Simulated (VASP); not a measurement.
# Si (I4_1/amd) in VASP: further runs

Runs on Si. Level: PBE. Tasks: single point.

Everything below comes from runs of VASP 6.6.1. Logs are shortened: lines on timing, memory, paths and dates and some standing lists are left out, and cuts for length are marked.

### Step 1. The cell of the first run

The structure is tetragonal, space group I4_1/amd (No. 141). Conventional cell: a = 4.743 Å, b = 4.743 Å, c = 2.659 Å, α = 90.00°, β = 90.00°, γ = 90.00°. Within 3.3 Å of Si (site symmetry -4m2) lie 10 Si at 2.46 to 3.10 Å.

### Step 2. Single point, PBE

INCAR reads:

```
ALGO = Normal ; EDIFF = 1E-6
ENCUT = 520 ; GGA = PE
ISIF = 2 ; ISMEAR = -1
LASPH = True ; LCHARG = False
LREAL = False ; LWAVE = False
NBANDS = 11 ; NELM = 60
PREC = Accurate ; SIGMA = 0.1
```

KPOINTS reads:

```
k-points
0
Gamma
  13 13 13
```

POSCAR reads:

```
Si
1.0
    3.6074590000      0.0000000000      0.0000000000
   -2.6278518266      2.4714682305      0.0000000000
   -0.4898035716     -1.2357340771      3.3536270199
Si
2
Direct
    0.2500000000      0.7500000000      0.5000000000
    0.5000000000      0.5000000000      0.0000000000
```

Potentials or basis: VASP PAW PBE potentials, release 64 (Si).

Started as:

```bash
cat potpaw_PBE.64/Si/POTCAR > POTCAR
mpirun -np 1 vasp_std > vasp.out
```

OUTCAR:

```text
EDIFF = 1E-6
   ENCUT = 520
   GGA = PE
   ISIF = 2
   ISMEAR = -1
   LASPH = True
   LREAL = False
   NELM = 60
   PREC = Accurate

 ion  position               nearest neighbor table
   1  0.250  0.750  0.500-   2 2.46   2 2.46   2 2.46   2 2.46   2 3.10   2 3.10   2 3.10   2 3.10

   2  0.500  0.500  0.000-   1 2.46   1 2.46   1 2.46   1 2.46   1 3.10   1 3.10   1 3.10   1 3.10

  LATTYP: Found a body centered tetragonal cell.
 ALAT       =     4.7427448032
 C/A-ratio  =     0.5605468563

  Lattice vectors:

 A1 = (   3.6074590000,   0.0000000000,   0.0000000000)
 A2 = (  -2.6278518266,   2.4714682305,   0.0000000000)
 A3 = (  -0.4898035716,  -1.2357340771,   3.3536270199)

Analysis of symmetry for initial positions (statically):
=====================================================================
 Subroutine PRICEL returns:
 Original cell was already a primitive cell.

 Routine SETGRP: Setting up the symmetry group for a
 body centered tetragonal supercell.

 Subroutine GETGRP returns: Found 16 space group operations
 (whereof  8 operations were pure point group operations)
 out of a pool of 16 trial point group operations.

The static configuration has the point symmetry D_2d.
 The point group associated with its full space group is D_4h.

Analysis of symmetry for dynamics (positions and initial velocities):
=====================================================================
 Subroutine PRICEL returns:
 Original cell was already a primitive cell.

 Routine SETGRP: Setting up the symmetry group for a
 body centered tetragonal supercell.

 Subroutine GETGRP returns: Found 16 space group operations
 (whereof  8 operations were pure point group operations)
 out of a pool of 16 trial point group operations.

The dynamic configuration has the point symmetry D_2d.
 The point group associated with its full space group is D_4h.

 Subroutine INISYM returns: Found 16 space group operations
 (whereof  8 operations are pure point group operations),
 and found     1 'primitive' translations

----------------------------------------------------------------------------------------

                                     Primitive cell

  volume of cell :      29.9000

  direct lattice vectors                    reciprocal lattice vectors
     3.607459000  0.000000000  0.000000000     0.277203428  0.294743637  0.149092306
    -2.627851827  2.471468231  0.000000000     0.000000000  0.404617785  0.149092306
    -0.489803572 -1.235734077  3.353627020     0.000000000  0.000000000  0.298184620

  length of vectors
     3.607459000  3.607459000  3.607459000     0.431212323  0.431212323  0.298184620

  position of ions in fractional coordinates (direct lattice)
     0.250000000  0.750000000  0.500000000
     0.500000000  0.500000000  0.000000000

  ion indices of the primitive-cell ions
   primitive index   ion index
                 1           1
                 2           2

----------------------------------------------------------------------------------------

 KPOINTS: k-points

Automatic generation of k-mesh.
 Grid dimensions read from file:
 generate k-points for:   13   13   13

 Generating k-lattice:

  Cartesian coordinates                     Fractional coordinates (reciprocal lattice)
     0.021323341  0.022672587  0.011468639     0.076923077  0.000000000  0.000000000
     0.000000000  0.031124445  0.011468639     0.000000000  0.076923077 -0.000000000
     0.000000000  0.000000000  0.022937278     0.000000000  0.000000000  0.076923077

  Length of vectors
     0.033170179  0.033170179  0.022937278

  Shift w.r.t. Gamma in fractional coordinates (k-lattice)
     0.000000000  0.000000000  0.000000000

 Subroutine IBZKPT returns following result:
 ===========================================

 Found    196 irreducible k-points:

 Following reciprocal coordinates:
            Coordinates               Weight
  0.000000  0.000000  0.000000      1.000000
  0.076923  0.000000 -0.000000      8.000000
  0.153846  0.000000  0.000000      8.000000
  0.230769  0.000000 -0.000000      8.000000
  0.307692  0.000000  0.000000      8.000000
  0.384615  0.000000 -0.000000      8.000000
[... 16 lines left out ...]
  0.384615  0.153846 -0.000000     16.000000
  0.461538  0.153846 -0.000000     16.000000
 [... further k-points ...]
   k-points           NKPTS =    196   k-points in BZ     NKDIM =    196   number of bands    NBANDS=     11
   number of dos      NEDOS =    301   number of ions     NIONS =      2
   total plane-waves  NPLWV =  21952
   dimension x,y,z NGX =    28 NGY =   28 NGZ =   28
   dimension x,y,z NGXF=    56 NGYF=   56 NGZF=   56
   ions per type =               2
   NGX,Y,Z   is equivalent  to a cutoff of  12.90, 12.90, 12.90 a.u.
   NGXF,Y,Z  is equivalent  to a cutoff of  25.81, 25.81, 25.81 a.u.
 SYSTEM =  unknown system
   PREC   = accura    normal or accurate (medium, high low for compatibility)
   ISTART =      0    job   : 0-new  1-cont  2-samecut
   ICHARG =      2    charge: 1-file 2-atom 10-const
   ISPIN  =      1    spin polarized calculation?
   LNONCOLLINEAR =      F non collinear calculations
   LSORBIT =      F    spin-orbit coupling
   LASPH  =      T    aspherical Exc in radial PAW
   ENCUT  =  520.0 eV  38.22 Ry    6.18 a.u.   6.71  6.71  6.71*2*pi/ulx,y,z
   NELM   =     60;   NELMIN=  2; NELMDL= -5     # of ELM steps
   EDIFF  = 0.1E-05   stopping-criterion for ELM
   LREAL  =      F    real-space projection
   EDIFFG = 0.1E-04   stopping-criterion for IOM
   NSW    =      0    number of steps for IOM
   IBRION =     -1    ionic relax: 0-MD 1-quasi-New 2-CG
   NFREE  =      0    steps in history (QN), initial steepest desc. (CG)
   ISIF   =      2    stress and relaxation
   ISYM   =      2    0-nonsym 1-usesym 2-fastsym
   POTIM  = 0.5000    time-step for ionic-motion
   TEBEG  =    0.0;   TEEND  =   0.0 temperature during run
   PSTRESS=    0.0 pullay stress
   NELECT =       8.0000    total number of electrons
   NUPDOWN=      -1.0000    fix difference up-down
   EMIN   =  10.00;   EMAX   =-10.00  energy-range for DOS
   EFERMI =   0.00;   METHOD = LEGACY
   ISMEAR =    -1;   SIGMA  =   0.10  broadening in eV -4-tet -1-fermi 0-gaus
   EFERMI_NEDOS =   21; number of points for ismear=-14 and -15
   IALGO  =     38    algorithm
   IMIX   =      4    mixing-type and parameters
     AMIX     =   0.40;   BMIX     =  1.00
     AMIX_MAG =   1.60;   BMIX_MAG =  1.00
  volume/ion in A,a.u.               =      14.95       100.89
  Fermi-wavevector in a.u.,A,eV,Ry     =   1.054908  1.993486 15.140972  1.112830
  Thomas-Fermi vector in A             =   2.190086
   LORBIT       =      0    0 simple, 1 ext, 2 COOP (PROOUT), +10 PAW based schemes
   GGA     = PE    functional components
   LHFCALC =     F    Hartree Fock is set to
   AEXX    =    0.0000 exact exchange contribution
   IVDW    =     0    specifies the selected vdW correction
   LEPSILON=     F    determine dielectric tensor
   LRPA    =     F    only Hartree local field effects (RPA)
 non-spin polarized calculation
  energy-cutoff  :      520.00
  volume of cell :       29.90
 maximum number of plane-waves:       816
   NGX = 13   NGY = 13   NGZ = 13

 number of electron       8.0000000 magnetization

 Free energy of the ion-electron system (eV)
  ---------------------------------------------------
  ext. energy  EPLUGINS =         0.00000000
  ---------------------------------------------------
  free energy    TOTEN  =       -10.27223936 eV

  energy without entropy =      -10.24993471  energy(sigma->0) =      -10.26108704

 E-fermi :   9.3926     XC(G=0): -10.9835

 val. band max:        9.3885966987   @ k =  -0.0769   0.3077   0.0769
 cond. band min:       9.4463446378   @ k =  -0.4615   0.0769   0.0000
 fundamental gap:      0.0577479391
 Fermi energy:         9.3925761214

 k-point     1 :       0.0000    0.0000    0.0000
  band No.  band energies     occupation
      1      -4.5095      2.00000
      2       6.9505      2.00000
      3       6.9505      2.00000
      4       7.6569      2.00000
      5      10.9505      0.00000
      6      16.9165      0.00000
      7      18.5332      0.00000
      8      18.5434      0.00000
      9      18.5434      0.00000
     10      19.6559      0.00000
     11      20.1259      0.00000

 k-point     2 :       0.0769    0.0000   -0.0000
  band No.  band energies     occupation
      1      -4.3511      2.00000
      2       6.4591      2.00000
      3       6.8712      2.00000
      4       8.4154      1.99989
      5      11.3178      0.00000
      6      15.9624      0.00000
      7      16.7040      0.00000
      8      18.1330      0.00000
      9      18.2067      0.00000
     10      19.3801      0.00000
     11      21.0533      0.00000

 k-point     3 :       0.1538    0.0000    0.0000
  band No.  band energies     occupation
      1      -3.8768      2.00000
      2       5.9960      2.00000
      3       6.7393      2.00000
      4       9.6229      0.18163
      5      12.2890      0.00000
      6      13.8341      0.00000
      7      14.4888      0.00000
      8      16.8501      0.00000
      9      16.8938      0.00000
     10      18.2202      0.00000
     11      20.6391      0.00000
[... 267 lines left out ...]
 k-point    23 :       0.3846    0.1538   -0.0000
  band No.  band energies     occupation
      1       1.8843      2.00000
      2       2.7299      2.00000
      3       5.0831      2.00000
      4       7.5096      2.00000
      5       9.1655      1.81278
      6      11.6226      0.00000
      7      12.7611      0.00000
      8      16.6787      0.00000
      9      17.8600      0.00000
     10      20.7278      0.00000
     11      21.6295      0.00000

 k-point    24 :       0.4615    0.1538   -0.0000
  band No.  band energies     occupation
      1       0.4119      2.00000
      2       3.8945      2.00000
      3       4.8376      2.00000
      4       7.6643      2.00000
      5       9.3497      1.21114
      6      11.9837      0.00000
      7      13.5455      0.00000
      8      16.5491      0.00000
      9      18.3180      0.00000
     10      20.5498      0.00000
     11      21.6895      0.00000

 [... further k-points ...]

------------------------ aborting loop because EDIFF is reached ----------------------------------------

  FORCE on cell =-STRESS in cart. coord.  units (eV):
  Direction    XX          YY          ZZ          XY          YZ          ZX
  --------------------------------------------------------------------------------------
  -------------------------------------------------------------------------------------
  Total        0.7347161      0.2789976      0.8196571     -0.2142993      0.0000000      0.0000000
  in kB       39.3694110     14.9499527     43.9209383    -11.4831275      0.0000005      0.0000002
  external PRESSURE =      32.7467673 kB  Pullay stress =       0.0000000 kB

 VOLUME and BASIS-vectors are now :
 -----------------------------------------------------------------------------
  energy-cutoff  :      520.00
  volume of cell :       29.90
      direct lattice vectors                 reciprocal lattice vectors
     3.607459000  0.000000000  0.000000000     0.277203428  0.294743637  0.149092306
    -2.627851827  2.471468231  0.000000000     0.000000000  0.404617785  0.149092306
    -0.489803572 -1.235734077  3.353627020     0.000000000  0.000000000  0.298184620

 POSITION                                       TOTAL-FORCE (eV/Angst)
 -----------------------------------------------------------------------------------
     -1.31393      1.23573      1.67681         0.000000     -0.000000      0.000000
      0.48980      1.23573      0.00000        -0.000000      0.000000     -0.000000
 -----------------------------------------------------------------------------------
    total drift:                                0.000000      0.000000      0.000000

  FREE ENERGIE OF THE ION-ELECTRON SYSTEM (eV)
  ---------------------------------------------------
  free  energy   TOTEN  =       -10.2722393640 eV

  energy  without entropy=      -10.2499347081  energy(sigma->0) =      -10.26108704
```

It took 66 s on 1 thread of Intel Xeon 8259CL, shared host; peak memory 0.18 GiB.

What came out:

```
Free energy            : -10.2722 eV
Pressure               : 3.3 GPa
Band gap on the k mesh : zero (bands 4 and 5 overlap by 6.19 eV)
```

Caveat: the cell stands under pressure.

### Step 3. Single point, PBE

INCAR reads:

```
SYSTEM = Si
PREC     = Accurate       ! precision mode
ENCUT    = 520            ! plane-wave cutoff, eV
EDIFF    = 1E-6           ! SCF threshold, eV
ISMEAR   = -1             ! smearing method
SIGMA    = 0.1            ! smearing width, eV
LREAL    = .FALSE.        ! projectors in reciprocal space
LASPH    = .TRUE.         ! aspherical terms in the spheres
NELM     = 80             ! most SCF steps
ALGO     = Normal         ! electronic algorithm
ISIF     = 2              ! what is computed and relaxed
LWAVE    = .FALSE.        ! write WAVECAR
LCHARG   = .TRUE.         ! write CHGCAR
GGA      = PE             ! functional
LELF     = .TRUE.         ! ELF
LVHAR    = .TRUE.       
NBANDS   = 11             ! bands
```

KPOINTS reads:

```
regular mesh
0
G
  13 13 13
  0 0 0
```

POSCAR is that of step 2.

Potentials or basis: VASP PAW PBE potentials, release 64 (Si).

Started as:

```bash
cat potpaw_PBE.64/Si/POTCAR > POTCAR
mpirun -np 1 vasp_std > vasp.out
```

OUTCAR:

```text
SYSTEM = Si
   PREC = Accurate
   ENCUT = 520
   EDIFF = 1E-6
   ISMEAR = -1
   LREAL = .FALSE.
   LASPH = .TRUE.
   NELM = 80
   ISIF = 2
   GGA = PE

 ion  position               nearest neighbor table
   1  0.250  0.750  0.500-   2 2.46   2 2.46   2 2.46   2 2.46   2 3.10   2 3.10   2 3.10   2 3.10

   2  0.500  0.500  0.000-   1 2.46   1 2.46   1 2.46   1 2.46   1 3.10   1 3.10   1 3.10   1 3.10

  LATTYP: Found a body centered tetragonal cell.
 ALAT       =     4.7427448032
[... 528 lines left out ...]
------------------------ aborting loop because EDIFF is reached ----------------------------------------

  FORCE on cell =-STRESS in cart. coord.  units (eV):
  Direction    XX          YY          ZZ          XY          YZ          ZX
  --------------------------------------------------------------------------------------
  -------------------------------------------------------------------------------------
  Total        0.7347161      0.2789976      0.8196571     -0.2142993      0.0000000      0.0000000
  in kB       39.3694110     14.9499527     43.9209383    -11.4831275      0.0000005      0.0000002
  external PRESSURE =      32.7467673 kB  Pullay stress =       0.0000000 kB

 VOLUME and BASIS-vectors are now :
 -----------------------------------------------------------------------------
  energy-cutoff  :      520.00
  volume of cell :       29.90
      direct lattice vectors                 reciprocal lattice vectors
     3.607459000  0.000000000  0.000000000     0.277203428  0.294743637  0.149092306
    -2.627851827  2.471468231  0.000000000     0.000000000  0.404617785  0.149092306
    -0.489803572 -1.235734077  3.353627020     0.000000000  0.000000000  0.298184620

 POSITION                                       TOTAL-FORCE (eV/Angst)
 -----------------------------------------------------------------------------------
     -1.31393      1.23573      1.67681         0.000000     -0.000000      0.000000
      0.48980      1.23573      0.00000        -0.000000      0.000000     -0.000000
 -----------------------------------------------------------------------------------
    total drift:                                0.000000      0.000000      0.000000

  FREE ENERGIE OF THE ION-ELECTRON SYSTEM (eV)
  ---------------------------------------------------
  free  energy   TOTEN  =       -10.2722393640 eV

  energy  without entropy=      -10.2499347081  energy(sigma->0) =      -10.26108704
```

Wall time 79 s (1 thread of Intel Xeon 8259CL, shared host); peak memory 0.18 GiB.

What came out:

- Free energy: -10.2722 eV
- Pressure: 3.3 GPa
- Band gap on the k mesh: zero (bands 4 and 5 overlap by 6.19 eV)

Levels at points of the mesh, in eV from the Fermi level:
| k point | band 1 | band 2 | band 3 | band 4 | band 5 | band 6 | band 7 | band 8 |
| --- | --- | --- | --- | --- | --- | --- | --- | --- |
| (0.00, 0.00, 0.00) | -13.90 | -2.44 | -2.44 | -1.74 | 1.56 | 7.52 | 9.14 | 9.15 |

Caveat: the cell stands under pressure.
